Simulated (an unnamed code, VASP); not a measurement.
## CaF2 (Fluorite) in two plane-wave programs

Aim: how closely do two programs agree when they are given the same cell, functional and k mesh? The cell comes out of the VASP series on this material, whose earlier steps may have relaxed, scaled or displaced it; both programs get it as it stands.

Calculated with the unnamed code; plane waves, with VASP 6.6.1 beside it; relaxation of cell and atoms at LDA.

### 1. Set-up

It takes space group Fm-3m (No. 225, cubic). The conventional cell has a = 5.338 Å, b = 5.338 Å, c = 5.338 Å, α = 90.00°, β = 90.00°, γ = 90.00°. Nearest to Ca lie 8 F at 2.31 Å. Nearest to F lie 4 Ca at 2.31 Å. Farther neighbours and most contacts between anions are not listed.

### 2. VASP: relaxation of cell and atoms, LDA

The relaxed volume is the usual yardstick between codes: its relative difference is about their pressure difference at one cell divided by the bulk modulus.

Lines of VASP's logs that name or quote its potential files are left out.

Input file INCAR:

```
SYSTEM = CaF2
PREC = Accurate
ENCUT = 520
EDIFF = 1E-06
NELM = 100
ISMEAR = 0
SIGMA = 0.05
LREAL = .FALSE.
ALGO = Normal
GGA = CA
NBANDS = 18
LORBIT = 11
LWAVE = .FALSE.
LCHARG = .FALSE.
KPAR = 2
IBRION = 2
NSW = 60
ISIF = 3
EDIFFG = -0.01
```

Input file POSCAR:

```
CaF2
1.0
    0.0000000000      2.6688816037      2.6688816037
    2.6688816037      0.0000000000      2.6688816037
    2.6688816037      2.6688816037      0.0000000000
Ca F
1 2
Direct
    0.0000000000      0.0000000000      0.0000000000
    0.2500000000      0.2500000000      0.2500000000
    0.7500000000      0.7500000000      0.7500000000
```

Input file KPOINTS:

```
Automatic mesh
0
Gamma
7 7 7
0 0 0
```

Potentials, in the order of the species: Ca_sv and F (LDA family, release 64).

Started as:

```
> mpirun -np 2 vasp_std
```

Numbers of over 12 decimals in the logs are rounded to 6 here.

What it wrote:

```text
[banner, memory and clock lines left out]
running    2 mpi-ranks, on    1 nodes
 distrk:  each k-point on    1 cores,    2 groups
 distr:  one band on    1 cores,    1 groups

 POSCAR found type information on POSCAR CaF
 POSCAR found :  2 types and       3 ions
 LDA part: xc-table for (Slater(with rela. corr.)+CA(PZ))
 , standard interpolation
 POSCAR, INCAR and KPOINTS ok, starting setup
 FFT: planning ... GRIDC
 FFT: planning ... GRID_SOFT
 FFT: planning ... GRID
 WAVECAR not read
 entering main loop
       N       E                     dE             d eps       ncg     rms          rms(c)
DAV:   1     0.213720100317E+03    0.21372E+03   -0.13655E+04   720   0.137E+03
DAV:   2    -0.100119319296E+02   -0.22373E+03   -0.21614E+03   906   0.360E+02
DAV:   3    -0.199711094230E+02   -0.99592E+01   -0.99332E+01   790   0.825E+01
DAV:   4    -0.202847844718E+02   -0.31368E+00   -0.31341E+00  1160   0.116E+01
DAV:   5    -0.202873498402E+02   -0.25654E-02   -0.25652E-02   798   0.109E+00    0.770E+00
DAV:   6    -0.190688235264E+02    0.12185E+01   -0.53213E+00   738   0.164E+01    0.303E+00
DAV:   7    -0.190269539410E+02    0.41870E-01   -0.15603E-01   834   0.373E+00    0.165E+00
DAV:   8    -0.190066921643E+02    0.20262E-01   -0.30083E-02   902   0.194E+00    0.172E-01
DAV:   9    -0.190070901534E+02   -0.39799E-03   -0.45017E-03   976   0.519E-01    0.114E-01
DAV:  10    -0.190072294644E+02   -0.13931E-03   -0.39010E-04   838   0.170E-01    0.237E-02
DAV:  11    -0.190072359049E+02   -0.64405E-05   -0.24572E-05   834   0.527E-02    0.101E-02
DAV:  12    -0.190072350838E+02    0.82111E-06   -0.91767E-06  1148   0.280E-02
   1 F= -.19007235E+02 E0= -.19007235E+02  d E =-.190072E+02
 curvature:   0.00 expect dE= 0.000E+00 dE for cont linesearch  0.000E+00
 trial: gam= 0.00000 g(F)=  0.411E-46 g(S)=  0.159E-04 ort = 0.000E+00 (trialstep = 0.100E+01)
 search vector abs. value=  0.159E-04
 reached required accuracy - stopping structural energy minimisation
```

Parts of OUTCAR (step 2):

```text
ion  position               nearest neighbor table
   1  0.000  0.000  0.000-   3 2.31   3 2.31   3 2.31   2 2.31   3 2.31   2 2.31   2 2.31   2 2.31

  LATTYP: Found a face centered cubic cell.
 ALAT       =     5.3377632074

 Subroutine GETGRP returns: Found 48 space group operations
 (whereof 48 operations were pure point group operations)

The static configuration has the point symmetry O_h .

 Found     20 irreducible k-points:

   k-points           NKPTS =     20   k-points in BZ     NKDIM =     20   number of bands    NBANDS=     18

   dimension x,y,z NGX =    28 NGY =   28 NGZ =   28
   dimension x,y,z NGXF=    56 NGYF=   56 NGZF=   56

   ENCUT  =  520.0 eV  38.22 Ry    6.18 a.u.   7.02  7.02  7.02*2*pi/ulx,y,z

   NELECT =      24.0000    total number of electrons

 k-points in reciprocal lattice and weights: Automatic mesh
   0.00000000  0.00000000  0.00000000       0.003
   0.14285714  0.00000000  0.00000000       0.023
   0.28571429  0.00000000  0.00000000       0.023
   0.42857143  0.00000000  0.00000000       0.023
   0.14285714  0.14285714  0.00000000       0.017
   0.28571429  0.14285714  0.00000000       0.070
   0.42857143  0.14285714  0.00000000       0.070
  -0.42857143  0.14285714  0.00000000       0.070
  -0.28571429  0.14285714  0.00000000       0.070
[...]
-0.42857143  0.42857143  0.14285714       0.070
  -0.28571429  0.42857143  0.14285714       0.070

 average (electrostatic) potential at core
       1 -44.9617       2 -76.5061       3 -76.5061

 E-fermi :  -0.6851

 k-point     1 :       0.0000    0.0000    0.0000
  band No.  band energies     occupation
    ...
      8      -3.3710      2.00000
      9      -3.3710      2.00000
     10      -1.2393      2.00000
     11      -1.2393      2.00000
     12      -1.2393      2.00000
     13       6.3470      0.00000
     14       8.3141      0.00000
     15       8.3141      0.00000
     16      10.7792      0.00000
     17      10.7792      0.00000
    ...

 k-point     2 :       0.1429    0.0000    0.0000
  band No.  band energies     occupation
    ...
      8      -3.2658      2.00000
      9      -3.1697      2.00000
     10      -1.4993      2.00000
     11      -1.3438      2.00000
     12      -1.3438      2.00000
     13       6.8805      0.00000
     14       8.3673      0.00000
     15       8.3673      0.00000
     16      10.5639      0.00000
     17      10.7147      0.00000
    ...

 k-point     3 :       0.2857    0.0000    0.0000
  band No.  band energies     occupation
    ...
      8      -3.0064      2.00000
      9      -2.7317      2.00000
     10      -1.9881      2.00000
     11      -1.5903      2.00000
     12      -1.5903      2.00000
     13       7.9571      0.00000
     14       8.4813      0.00000
     15       8.4813      0.00000
     16      10.2677      0.00000
     17      10.5723      0.00000
    ...

  Total       -0.0181421     -0.0181421     -0.0181421     -0.0000000     -0.0000000     -0.0000000
  in kB       -0.7645038     -0.7645038     -0.7645038     -0.0000000     -0.0000000     -0.0000000
  external PRESSURE =      -0.7645038 kB  Pullay stress =       0.0000000 kB

  energy-cutoff  :      520.00
  volume of cell :       38.02
      direct lattice vectors                 reciprocal lattice vectors
     0.000000000  2.668881604  2.668881604    -0.187344391  0.187344391  0.187344391
     2.668881604  0.000000000  2.668881604     0.187344391 -0.187344391  0.187344391
     2.668881604  2.668881604  0.000000000     0.187344391  0.187344391 -0.187344391

 POSITION                                       TOTAL-FORCE (eV/Angst)
 -----------------------------------------------------------------------------------
      0.00000      0.00000      0.00000        -0.000000     -0.000000     -0.000000
      1.33444      1.33444      1.33444         0.000000      0.000000      0.000000
      4.00332      4.00332      4.00332        -0.000000     -0.000000     -0.000000
 -----------------------------------------------------------------------------------
    total drift:                                0.000000      0.000000      0.000000

  FREE ENERGIE OF THE ION-ELECTRON SYSTEM (eV)
  ---------------------------------------------------
  free  energy   TOTEN  =       -19.0072350838 eV

  energy  without entropy=      -19.0072350838  energy(sigma->0) =      -19.00723508

 reached required accuracy - stopping structural energy minimisation

 total charge
# of ion       s       p       d       tot
------------------------------------------
    1        2.026   5.873   0.258   8.157
    2        1.725   4.376   0.000   6.101
    3        1.725   4.376   0.000   6.101
--------------------------------------------------
tot          5.477  14.625   0.258  20.360

[... 3 further parts left out ...]
```

### 3. The unnamed code: relaxation of cell and atoms, LDA

The unnamed code runs on its default PAW (the set named soft_2) files.

The same cell, functional (in two slightly different forms), mesh and smearing now go to the unnamed code, which takes its cutoff from its data sets.

Input file input.yaml:

```yaml
crystal:
  lattice:
    - [0.0, 2.6688816037, 2.6688816037]
    - [2.6688816037, 0.0, 2.6688816037]
    - [2.6688816037, 2.6688816037, 0.0]
  atoms:
    - { symbol: Ca, position: [0.0, 0.0, 0.0] }
    - { symbol: F, position: [0.25, 0.25, 0.25] }
    - { symbol: F, position: [0.75, 0.75, 0.75] }
hamiltonian:
  xc: lda
  pseudopotentials: { kind: paw }
kpoints:
  mp_grid: { grid: [7, 7, 7] }
scf:
  occupations: { method: gaussian, width: 0.05 }
relax:
  f_tol: 0.01
  max_steps: 60
  cell: { stress_tol: 0.05 }
output:
  forces: true
  stress: true
```

Started as:

```
> dft run input.yaml --threads 4 --pin off --max-ram 9216MiB --backend cpu --events-out ev --progress --plain --runs-dir out
```

What it wrote:

```text
Engine: dft, aarch64-unknown-linux-gnu
Pseudopotentials: kind: paw
Pseudopotential: Ca, paw, valence charge 10, recommended cutoff 420 eV (normal), Ca.paw
Pseudopotential: F, paw, valence charge 7, recommended cutoff 420 eV (normal), F.paw
Functional definition: SPW92
  exchange = slater_x
  correlation = pw_c
Crystal: 3 atoms, lattice volume = 38.021 Å³
Basis set: ecut = 420 eV, 725 PW (Γ)
Bands: 16, of which v1, the nominal top of the filled ones, is band 12 counted from 1 (11 counted from 0)
Symmetry: 48 space group operations
Space group: Fm-3m (ITA 225), of the structure as read, at distance tolerance 3.4e-5 Å
k-points: 20 of 343
Non-local potential: Ca, projectors of the file, l = 0: 3, l = 1: 2, l = 2: 2
Non-local potential: F, projectors of the file, l = 0: 2, l = 1: 2, l = 2: 1
PAW form: soft (Blöchl's): semilocal exchange-correlation on the pseudo side does not see the compensation charge
PAW frozen core: Ca, regenerated for the run's functional, and the local potential with it (the file was generated under x = pbe(κ = 0.804, μ = 0.219515), c = pbe(β = 0.066725))
PAW frozen core: F, regenerated for the run's functional, and the local potential with it (the file was generated under x = pbe(κ = 0.804, μ = 0.219515), c = pbe(β = 0.066725))
PAW one-centre angular grid: Ca, 110 points (default); XC on 64 Gauss nodes
PAW one-centre angular grid: F, 110 points (default); XC on 64 Gauss nodes
Initial density: superposition of atomic densities (neutral atoms: chi_scale 0, normalization atom), corrected by the library's trained network
Initial wavefunctions: pseudopotential atomic-orbital guess
Functional: x = slater, c = lda
SCF iter   1: F=—  HF=-3366.688216 eV  |F-HF|=—  |Δ(HF+E_count)|=         —  Δρ=1.96e-2  dr2=1.04e-1  ethr=1.77e-3  ⟨swp⟩=6.5  Hψ=1985  notcnv=0
preconditioner: auto → none  [insulator: Δε(μ)=7.101 eV  Ē_g=18.348 eV  σ=0.050 eV  W_gap=1.00  n_scr=14 (ndim 8)  ℏωp=28.2 eV  f_vac=0.104  D(μ)=0.00/eV (n_scr^D=0)  ε∞_Penn≈3.4]
SCF iter   2: F=—  HF=-3366.661788 eV  |F-HF|=—  |Δ(HF+E_count)|=   2.64e-2  Δρ=1.03e-2  dr2=1.91e-2  ethr=4.34e-4  ⟨swp⟩=2.0  Hψ=757  notcnv=0
SCF iter   3: F=—  HF=-3366.655627 eV  |F-HF|=—  |Δ(HF+E_count)|=   6.16e-3  Δρ=2.03e-3  dr2=7.93e-4  ethr=7.95e-5  ⟨swp⟩=2.0  Hψ=544  notcnv=0
SCF iter   4: F=—  HF=-3366.655387 eV  |F-HF|=—  |Δ(HF+E_count)|=   2.41e-4  Δρ=4.75e-4  dr2=2.31e-5  ethr=3.30e-6  ⟨swp⟩=2.2  Hψ=544  notcnv=0
SCF iter   5: F=—  HF=-3366.655380 eV  |F-HF|=—  |Δ(HF+E_count)|=   7.07e-6  Δρ=3.28e-5  dr2=1.64e-7  ethr=9.63e-8  ⟨swp⟩=2.5  Hψ=527  notcnv=0
SCF iter   6: F=-3366.655380 eV  HF=-3366.655380 eV  |F-HF|=2.71e-9  |Δ(HF+E_count)|=   9.68e-9  Δρ=3.57e-6  dr2=3.34e-9  ethr=4.17e-10  ⟨swp⟩=4.0  Hψ=1021  notcnv=0
SCF 1 converged in 6 iterations: F = -3366.655380 eV  dr2 = 3.34e-9
  greatest PAW one-centre occupation: 0.996 electrons in one spin orbital (limit 2), on the Ca atom at site 0 (counted from 0), in its partial waves of l = 0
relax step   1: F+E_penalty+E_count = -3366.65537959 eV  Δ(F+E_penalty+E_count) = +0.000e0 eV  max|allowed force component| = 7.710e-18 eV/Å  Δτ_max = 0.0000 Å  P = -0.666 GPa  Ω = 38.021 Å³  (6 SCF iters, dr2 threshold 1.00e-7 eV, accepted)
[...]
relax step   2: F+E_penalty+E_count = -3366.65692165 eV  Δ(F+E_penalty+E_count) = -1.542e-3 eV  max|allowed force component| = 4.626e-17 eV/Å  Δτ_max = 0.0000 Å  P = -0.102 GPa  Ω = 37.825 Å³  energy of the carried Pulay correction = +1.072e-3 eV  (4 SCF iters, dr2 threshold 3.00e-7 eV, accepted)
[...]
relax step   3: F+E_penalty+E_count = -3366.65712479 eV  Δ(F+E_penalty+E_count) = -2.031e-4 eV  max|allowed force component| = 4.318e-17 eV/Å  Δτ_max = 0.0000 Å  P = +0.002 GPa  Ω = 37.790 Å³  energy of the carried Pulay correction = +1.265e-3 eV  (4 SCF iters, dr2 threshold 2.58e-8 eV, accepted)
[...]
relax step   4: F+E_penalty+E_count = -3366.65568367 eV  Δ(F+E_penalty+E_count) = +1.441e-3 eV  max|allowed force component| = 4.395e-17 eV/Å  Δτ_max = 0.0000 Å  P = -0.061 GPa  Ω = 37.790 Å³  stress off target by 6.06e-2 GPa  SCF on the basis re-selected at this cell (its energy is not comparable with the rows above)  (5 SCF iters)
[...]
relax step   5: F+E_penalty+E_count = -3366.65580167 eV  Δ(F+E_penalty+E_count) = -1.180e-4 eV  max|allowed force component| = 5.089e-17 eV/Å  Δτ_max = 0.0000 Å  P = -0.003 GPa  Ω = 37.769 Å³  energy of the carried Pulay correction = +1.139e-4 eV  (4 SCF iters, dr2 threshold 9.18e-9 eV, accepted)
[...]
relax step   6: F+E_penalty+E_count = -3366.65580167 eV  Δ(F+E_penalty+E_count) = -2.260e-10 eV  max|allowed force component| = 5.089e-17 eV/Å  Δτ_max = 0.0000 Å  P = -0.005 GPa  Ω = 37.769 Å³  stress off target by 5.17e-3 GPa  SCF on the basis re-selected at this cell (its energy is not comparable with the rows above)  (5 SCF iters)
basis re-selected at this cell: Δ(F+E_penalty+E_count) = -2.260e-10 eV, ΔP = -0.002 GPa vs the last step (what re-selecting the basis moved, of the pressure what is left beyond the Pulay correction that the steps carried, after the strain that the cell walked since its last selection, with what the two solves' SCF thresholds leave and, on support functions, any second-order correction that the steps lacked; it is no  [...]
SCF converged after 5 iterations
Free energy (F): -3366.655802 eV
Harris-Foulkes:  -3366.655802 eV  (|F-HF|=5.46e-12)
Internal energy: -3366.655802 eV  (E = F + TS)
E sigma→0 (E₀):  -3366.655802 eV
Fermi energy:    7.327781 eV
--- Per-component energies (eV) ---
  E_band       = -173.909154
  E_kinetic    = 691.841708
  E_local      = -1725.562390  (includes V_loc(G=0)·N_el)
  E_nonlocal   = 218.431467
  E_hartree    = 608.367226
  E_xc         = -293.506501
  E_vxc        = -374.965184  (∫ρ·V_xc dr)
  E_paw        = -1191.635884  (= ΣΔE_a)
  E_vpaw       = -200.393345  (= ΣTr[D̂ρ^β])
  E_aug_tail   = 0.004083  (compensation charges beyond the density's cutoff)
  E_ewald      = -1675.105179
  E_core_change = 0.509669  (= ΣΔE_core)
  E_smearing   = -0.000000  (= −TS)
  E_closure    = 0.000000  (closes the sum)
  Σ components = -3366.655802   (vs F -3366.655802, Δ=0.00e0)
--- Forces (eV/Å), atoms counted from 1 ---
  atom   1  Ca    -0.00000000     0.00000000    -0.00000000
  atom   2  F      0.00000000     0.00000000     0.00000000
  atom   3  F     -0.00000000    -0.00000000    -0.00000000
  max |Σ_I F_I| component: 1.39e-17 eV/Å
--- Stress (GPa, compression-positive) ---
       -0.005171       0.000000      -0.000000
       -0.000000      -0.005171       0.000000
       -0.000000      -0.000000      -0.005171
  P = ⅓ Tr σ = -0.0052 GPa (-0.052 kbar)
--- Relaxed structure (4 steps of the walk, 4 accepted, 2 SCFs on fresh bases) ---
  F+E_penalty+E_count = -3366.65580167 eV   max|allowed force component| = 5.089e-17 eV/Å   (the final SCF, on the basis selected at the relaxed cell)
  cell:  # Å, volume = 37.7693 Å³
    - [0, 2.662990, 2.662990]
    - [2.662990, 0, 2.662990]
    - [2.662990, 2.662990, 0]
  atoms:
    - { symbol: Ca, position: [0, 0, 0] }
    - { symbol: F, position: [0.250000, 0.250000, 0.250000] }
    - { symbol: F, position: [0.750000, 0.750000, 0.750000] }
```

It took 1.2 s on 4 threads of Arm Neoverse V2, shared host; peak memory 0.35 GiB.

### 4. Differences

Known differences besides the PAW data sets themselves: the two LDA forms differ slightly; both relaxations stop at a tolerance, which leaves soft axes loose, and VASP keeps its plane-wave basis; the cutoff is 420 eV in the unnamed code and 520 eV in VASP; the unnamed code makes its cores anew for this functional, VASP keeps those of its LDA data sets; the unnamed code adds a Pulay correction to the stress that steers its cell, VASP none. Total energies have different zeros and are not compared.

The two programs side by side:

```csv
quantity,unnamed code,VASP,difference
volume (Å³),37.77,38.02,-0.66 %
"edge a after relaxation, in the typed setting (Å)",3.766,3.774,-0.22 %
```

The walks stopped with -0.01 GPa left in the unnamed code and -0.08 GPa in VASP; each walk ends within a tolerance, so the volume difference is uncertain by about these residues over the bulk modulus, most in soft cells.

### 5. Outcome

| Item | Value |
| --- | --- |
| difference in volume (relaxation of cell and atoms, LDA) | -0.66 % |

The difference in volume is -0.66 % (relaxation of cell and atoms, LDA), within the 1.2 % picked in this series as the mark of a large difference, as far as the stopping tolerances let one tell. Differences of this kind measure data sets and numerical settings, not the functional's error against experiment.

[Lines on the potential files, build, host, timing and source positions are cut from VASP's logs without a mark.]

[Logs are printed without paths, hosts, clocks, repeated set-up lines and the standing remarks that a program may print on its own settings, such as how far it seeks lower states.]

[Hosts, paths, dates, database ids (printed as entryN), source tags and the programs' standing remarks are cut or masked in the printed files.]
